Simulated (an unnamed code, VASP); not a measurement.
# Cross-check of MgTe between VASP and the unnamed code

One calculation is typed for both programs; each brings its own data sets and cutoff. How far apart do they land? The cell is taken from a series of VASP runs on this material, whose earlier steps may have relaxed, scaled or displaced it; both programs get it as it stands.

Program: the unnamed code. Level of theory: plane waves, with VASP 6.6.1 beside it; zone-centre phonons at LDA. Results are calculated unless marked as measured.

### Step 1. The structure

Symmetry: P6_3mc, No. 186, hexagonal system. The conventional cell has a = 4.464 Å, b = 4.464 Å, c = 7.258 Å, α = 90.00°, β = 90.00°, γ = 120.00°. Nearest to Te lie 4 Mg at 2.73 Å. Mg has 4 Te at 2.73 Å nearest. Farther neighbours and most contacts between anions are not listed.

As a file:

```cif
data_structure
_symmetry_space_group_name_H-M 'P6_3mc'
_symmetry_Int_Tables_number 186
_cell_length_a 4.4639
_cell_length_b 4.4639
_cell_length_c 7.2581
_cell_angle_alpha 90.000
_cell_angle_beta 90.000
_cell_angle_gamma 120.000
_cell_volume 125.25
loop_
_atom_site_label
_atom_site_type_symbol
_atom_site_symmetry_multiplicity
_atom_site_Wyckoff_symbol
_atom_site_fract_x
_atom_site_fract_y
_atom_site_fract_z
_atom_site_occupancy
Te1 Te 2 b 0.66667 0.33333 0.88082 1
Mg1 Mg 2 b 0.66667 0.33333 0.50418 1
```

### Step 2. VASP: zone-centre phonons, LDA

Second derivatives magnify differences that forces hide, and they need a tight electronic threshold.

Lines of VASP's logs that name or quote its potential files are left out.

Input file INCAR:

```
SYSTEM = MgTe
PREC = Accurate
ENCUT = 500
EDIFF = 1E-08
NELM = 100
ISMEAR = 0
SIGMA = 0.03
LREAL = .FALSE.
ALGO = Normal
GGA = CA
NBANDS = 14
LORBIT = 11
LWAVE = .FALSE.
LCHARG = .FALSE.
KPAR = 8
IBRION = 8
LEPSILON = .TRUE.
LPEAD = .TRUE.
ISIF = 2
```

Input file POSCAR:

```
MgTe
1.0
    4.4639256220      0.0000000000      0.0000000000
   -2.2319628110      3.8658729892      0.0000000000
    0.0000000000      0.0000000000      7.2581461857
Te Mg
2 2
Direct
    0.6666666667      0.3333333333      0.8808217095
    0.3333333333      0.6666666667      0.3808217095
    0.6666666667      0.3333333333      0.5041782905
    0.3333333333      0.6666666667      0.0041782905
```

Input file KPOINTS:

```
Automatic mesh
0
Gamma
10 10 6
0 0 0
```

Potentials, in the order of the species: Te and Mg (LDA family, release 64).

On the command line:

```sh
$ mpirun -np 8 vasp_std
```

Numbers of over 12 decimals in the logs are rounded to 6 here.

The program printed:

```text
[banner, memory and clock lines left out]
running    8 mpi-ranks, on    1 nodes
 distrk:  each k-point on    1 cores,    8 groups
 distr:  one band on    1 cores,    1 groups

 POSCAR found type information on POSCAR TeMg
 POSCAR found :  2 types and       4 ions
|                                                                             |
|           W    W    AA    RRRRR   N    N  II  N    N   GGGG   !!!           |
|           W    W   A  A   R    R  NN   N  II  NN   N  G    G  !!!           |
|           W    W  A    A  R    R  N N  N  II  N N  N  G       !!!           |
|           W WW W  AAAAAA  RRRRR   N  N N  II  N  N N  G  GGG   !            |
|           WW  WW  A    A  R   R   N   NN  II  N   NN  G    G                |
|           W    W  A    A  R    R  N    N  II  N    N   GGGG   !!!           |
|                                                                             |
|     For optimal performance we recommend to set                             |
|       NCORE = 2 up to number-of-cores-per-socket                            |
|     NCORE specifies how many cores store one orbital (NPAR=cpu/NCORE).      |
|     This setting can greatly improve the performance of VASP for DFT.       |
|     The default, NCORE=1 might be grossly inefficient on modern             |
|     multi-core architectures or massively parallel machines. Do your        |
|     Unfortunately you need to use the default for GW and RPA                |
|     calculations (for HF NCORE is supported but not extensively tested      |
|     yet).                                                                   |
|                                                                             |

 LDA part: xc-table for (Slater(with rela. corr.)+CA(PZ))
 , standard interpolation
 POSCAR, INCAR and KPOINTS ok, starting setup
 FFT: planning ... GRIDC
 FFT: planning ... GRID_SOFT
 FFT: planning ... GRID
 WAVECAR not read
 entering main loop
       N       E                     dE             d eps       ncg     rms          rms(c)
DAV:   1     0.549985701643E+02    0.54999E+02   -0.52306E+03  1568   0.852E+02
DAV:   2    -0.103977837833E+02   -0.65396E+02   -0.59401E+02  2232   0.122E+02
DAV:   3    -0.149802418822E+02   -0.45825E+01   -0.45620E+01  2066   0.362E+01
DAV:   4    -0.150685247176E+02   -0.88283E-01   -0.88275E-01  2054   0.614E+00
DAV:   5    -0.150697285503E+02   -0.12038E-02   -0.12038E-02  2144   0.682E-01    0.432E+00
DAV:   6    -0.146871569362E+02    0.38257E+00   -0.47100E-01  1646   0.298E+00    0.286E+00
DAV:   7    -0.146076414417E+02    0.79515E-01   -0.30648E-01  1904   0.240E+00    0.114E+00
DAV:   8    -0.146048094385E+02    0.28320E-02   -0.15037E-02  1646   0.637E-01    0.172E-01
DAV:   9    -0.146048495076E+02   -0.40069E-04   -0.36906E-04  2150   0.126E-01    0.798E-02
DAV:  10    -0.146048731885E+02   -0.23681E-04   -0.38088E-05  1738   0.356E-02    0.193E-02
DAV:  11    -0.146048728790E+02    0.30956E-06   -0.52253E-06  2128   0.117E-02    0.140E-02
DAV:  12    -0.146048727507E+02    0.12827E-06   -0.59615E-07  1898   0.390E-03    0.226E-03
DAV:  13    -0.146048727122E+02    0.38513E-07   -0.30624E-07  2048   0.232E-03    0.133E-03
DAV:  14    -0.146048727104E+02    0.18255E-08   -0.99085E-09  1246   0.598E-04
   1 F= -.14604873E+02 E0= -.14604873E+02  d E =-.691633E-13
 Linear response reoptimize wavefunctions to high precision
DAV:   1    -0.146048727095E+02    0.91813E-09   -0.47741E-09  1826   0.347E-04
DAV:   2    -0.146048727095E+02   -0.12392E-10   -0.75170E-11   928   0.636E-05
 Linear response to external field (no local field effect), progress :
  Direction:   1
       N       E                     dE             d eps       ncg     rms          rms(c)
RMM:   1    -0.147215189776E+01   -0.14722E+01   -0.40161E+00  1253   0.393E+00
RMM:   2    -0.148876592340E+01   -0.16614E-01   -0.27817E-02  1344   0.793E-01
RMM:   3    -0.148908574312E+01   -0.31982E-03   -0.53325E-04  1344   0.132E-01
RMM:   4    -0.148909279414E+01   -0.70510E-05   -0.21612E-05  1344   0.235E-02
RMM:   5    -0.148909293048E+01   -0.13634E-06   -0.97098E-07  1345   0.569E-03
RMM:   6    -0.148909293982E+01   -0.93383E-08   -0.58625E-08  1337   0.115E-03
 change of polarisation eV/A/(eV/A) component  1 :     2.978    -1.259    -0.320
 dielectric tensor                  component  1 :     5.303    -1.818    -0.462
 Linear response to external field (no local field effect), progress :
  Direction:   2
       N       E                     dE             d eps       ncg     rms          rms(c)
RMM:   1    -0.211520452628E+01   -0.21152E+01   -0.63806E+00  1247   0.433E+00
RMM:   2    -0.213382499610E+01   -0.18620E-01   -0.35673E-02  1344   0.844E-01
RMM:   3    -0.213423574209E+01   -0.41075E-03   -0.67498E-04  1344   0.139E-01
[...]
RMM:   5    -0.173349450916E+01   -0.28087E-01   -0.35547E-03  7681   0.336E-01    0.332E-02
RMM:   6    -0.173815036386E+01   -0.46559E-02   -0.29256E-04  9438   0.804E-02    0.163E-02
RMM:   7    -0.173919236055E+01   -0.10420E-02   -0.11730E-05  8936   0.182E-02    0.860E-03
RMM:   8    -0.173924711661E+01   -0.54756E-04   -0.25427E-06  9710   0.106E-02    0.201E-03
RMM:   9    -0.173920485566E+01    0.42261E-04    0.56167E-06  9097   0.304E-03    0.422E-04
RMM:  10    -0.173923197421E+01   -0.27119E-04    0.17522E-06  9710   0.937E-04    0.298E-04
[...]
RMM:   7    -0.178595122285E+01   -0.13401E-02   -0.83014E-06  2836   0.156E-02    0.647E-03
RMM:   8    -0.178589425894E+01    0.56964E-04   -0.23159E-06  3048   0.712E-03    0.246E-03
RMM:   9    -0.178586009313E+01    0.34166E-04   -0.14908E-06  2899   0.240E-03    0.440E-04
RMM:  10    -0.178589502037E+01   -0.34927E-04   -0.11249E-06  3112   0.808E-04    0.382E-04
RMM:  11    -0.178588556763E+01    0.94527E-05   -0.38574E-07  2892   0.204E-04    0.914E-05
RMM:  12    -0.178588572649E+01   -0.15886E-06   -0.18701E-07  1909   0.474E-05    0.260E-05
RMM:  13    -0.178588535929E+01    0.36720E-06    0.93839E-09  1518   0.426E-05    0.730E-06
 change of polarisation eV/A/(eV/A) component  3 :    -0.311    -0.321     3.267
 dielectric tensor                  component  3 :    -0.450    -0.464     5.720
 Linear response DOF=           4
 Linear response progress:
  Degree of freedom:   1/  4
       N       E                     dE             d eps       ncg     rms          rms(c)
RMM:   1    -0.507626011480E-01   -0.50763E-01    0.81127E-02 18392   0.108E+00
RMM:   2    -0.512395249102E-01   -0.47692E-03   -0.14446E-03 13911   0.238E-01    0.646E-02
RMM:   3    -0.514609031077E-01   -0.22138E-03   -0.15107E-04 15050   0.611E-02    0.394E-02
RMM:   4    -0.518085151563E-01   -0.34761E-03   -0.71851E-05 14691   0.361E-02    0.855E-03
RMM:   5    -0.518124693221E-01   -0.39542E-05   -0.99403E-07 15470   0.657E-03    0.809E-03
RMM:   6    -0.518038384792E-01    0.86308E-05   -0.35971E-07 14439   0.315E-03    0.126E-03
RMM:   7    -0.518133095844E-01   -0.94711E-05   -0.15146E-07 16174   0.982E-04    0.513E-04
RMM:   8    -0.518136502989E-01   -0.34071E-06   -0.10172E-07 14746   0.254E-04    0.349E-04
RMM:   9    -0.518128470669E-01    0.80323E-06    0.39231E-08 16067   0.968E-05    0.644E-05
RMM:  10    -0.518128127722E-01    0.34295E-07   -0.10357E-07 16776   0.266E-05    0.507E-05
RMM:  11    -0.518128459179E-01   -0.33146E-07   -0.38192E-08 17212   0.883E-06    0.217E-05
RMM:  12    -0.518128579144E-01   -0.11996E-07    0.67976E-09 15914   0.370E-06    0.127E-06
RMM:  13    -0.518128538200E-01    0.40944E-08   -0.41892E-09 10052   0.196E-06    0.295E-06
 first order change of Fermi-energy  -0.18403E-04
 force on displaced ion       1 direction 1 :  -5.167  -0.000   0.000
 Born effective charge ion    1 direction 1 :  -1.838   0.000  -0.000
 Linear response progress:
  Degree of freedom:   2/  4
       N       E                     dE             d eps       ncg     rms          rms(c)
RMM:   1    -0.631583774594E-01   -0.63158E-01    0.91084E-02  4147   0.107E+00
RMM:   2    -0.632630885416E-01   -0.10471E-03   -0.15780E-03  3301   0.243E-01    0.613E-02
RMM:   3    -0.633743343058E-01   -0.11125E-03   -0.27230E-04  3517   0.699E-02    0.351E-02
RMM:   4    -0.635358694436E-01   -0.16154E-03   -0.78186E-05  3594   0.321E-02    0.116E-02
RMM:   5    -0.635548244788E-01   -0.18955E-04   -0.13446E-06  3640   0.769E-03    0.726E-03
RMM:   6    -0.635686064264E-01   -0.13782E-04    0.45449E-07  3808   0.334E-03    0.146E-03
RMM:   7    -0.635672859053E-01    0.13205E-05    0.17314E-07  3923   0.648E-04    0.408E-04
RMM:   8    -0.635669291131E-01    0.35679E-06    0.60432E-08  3907   0.241E-04    0.142E-04
RMM:   9    -0.635668154667E-01    0.11365E-06   -0.38394E-10  4005   0.582E-05    0.521E-05
RMM:  10    -0.635668470894E-01   -0.31623E-07    0.41312E-09  4023   0.298E-05    0.226E-05
RMM:  11    -0.635668121599E-01    0.34930E-07   -0.39523E-08  4031   0.122E-05    0.751E-06
RMM:  12    -0.635668243843E-01   -0.12224E-07   -0.33036E-09  3954   0.436E-06    0.171E-06
RMM:  13    -0.635668266523E-01   -0.22680E-08    0.79549E-09  3311   0.261E-06    0.446E-07
 first order change of Fermi-energy   0.16897E+00
 force on displaced ion       1 direction 3 :   0.000   0.000  -6.203
 Born effective charge ion    1 direction 3 :   0.000   0.000  -1.930
 Linear response progress:
  Degree of freedom:   3/  4
       N       E                     dE             d eps       ncg     rms          rms(c)
RMM:   1    -0.271316026376E-02   -0.27132E-02   -0.12267E-03 17999   0.362E-01
RMM:   2    -0.228704950796E-02    0.42611E-03   -0.24554E-04 13900   0.845E-02    0.447E-02
RMM:   3    -0.225244318832E-02    0.34606E-04   -0.15197E-05 14981   0.189E-02    0.264E-02
RMM:   4    -0.222377845426E-02    0.28665E-04   -0.12035E-05 14065   0.158E-02    0.251E-03
RMM:   5    -0.221862115099E-02    0.51573E-05   -0.65739E-07 15501   0.345E-03    0.117E-03
RMM:   6    -0.221592826916E-02    0.26929E-05    0.74944E-08 15016   0.132E-03    0.298E-04
RMM:   7    -0.221552530024E-02    0.40297E-06    0.74005E-08 15934   0.385E-04    0.955E-05
RMM:   8    -0.221550330215E-02    0.21998E-07   -0.44135E-08 16300   0.101E-04    0.238E-05
RMM:   9    -0.221553144018E-02   -0.28138E-07   -0.29634E-08 16099   0.336E-05    0.617E-06
RMM:  10    -0.221553507192E-02   -0.36317E-08   -0.50643E-09 16698   0.908E-06    0.187E-06
 first order change of Fermi-energy   0.42148E-06
 force on displaced ion       3 direction 1 :  -4.975   0.000   0.000
 Born effective charge ion    3 direction 1 :   1.838   0.000   0.000
 Linear response progress:
  Degree of freedom:   4/  4
       N       E                     dE             d eps       ncg     rms          rms(c)
RMM:   1    -0.426230805788E-02   -0.42623E-02   -0.23563E-03  4894   0.383E-01
RMM:   2    -0.320588123586E-02    0.10564E-02   -0.53582E-04  3336   0.110E-01    0.556E-02
RMM:   3    -0.310903956668E-02    0.96842E-04   -0.61824E-05  3532   0.292E-02    0.302E-02
RMM:   4    -0.302842982569E-02    0.80610E-04   -0.89748E-05  3648   0.269E-02    0.629E-03
RMM:   5    -0.301382174144E-02    0.14608E-04   -0.19052E-05  3655   0.106E-02    0.365E-03
RMM:   6    -0.301098553189E-02    0.28362E-05   -0.16736E-07  3743   0.319E-03    0.113E-03
RMM:   7    -0.301119321691E-02   -0.20769E-06    0.81742E-08  3688   0.112E-03    0.452E-04
RMM:   8    -0.301154376262E-02   -0.35055E-06    0.24201E-07  3819   0.301E-04    0.158E-04
RMM:   9    -0.301161947748E-02   -0.75715E-07   -0.20586E-08  3762   0.125E-04    0.224E-05
RMM:  10    -0.301166419949E-02   -0.44722E-07    0.43355E-08  3863   0.394E-05    0.103E-05
RMM:  11    -0.301166246133E-02    0.17382E-08   -0.19123E-08  3900   0.113E-05    0.295E-06
 first order change of Fermi-energy  -0.16912E+00
 force on displaced ion       3 direction 3 :  -0.000  -0.000  -5.809
 Born effective charge ion    3 direction 3 :   0.000  -0.000   1.930
 Born effective charges drift removed
 Linear response finished
```

(Continued in part 2 of 3.)

[Lines on the potential files, build, host, timing and source positions are cut from VASP's logs without a mark.]

[Logs are printed without paths, hosts, clocks, repeated set-up lines and the standing remarks that a program may print on its own settings, such as how far it seeks lower states.]

[Hosts, paths, dates, database ids (printed as entryN), source tags and the programs' standing remarks are cut or masked in the printed files.]
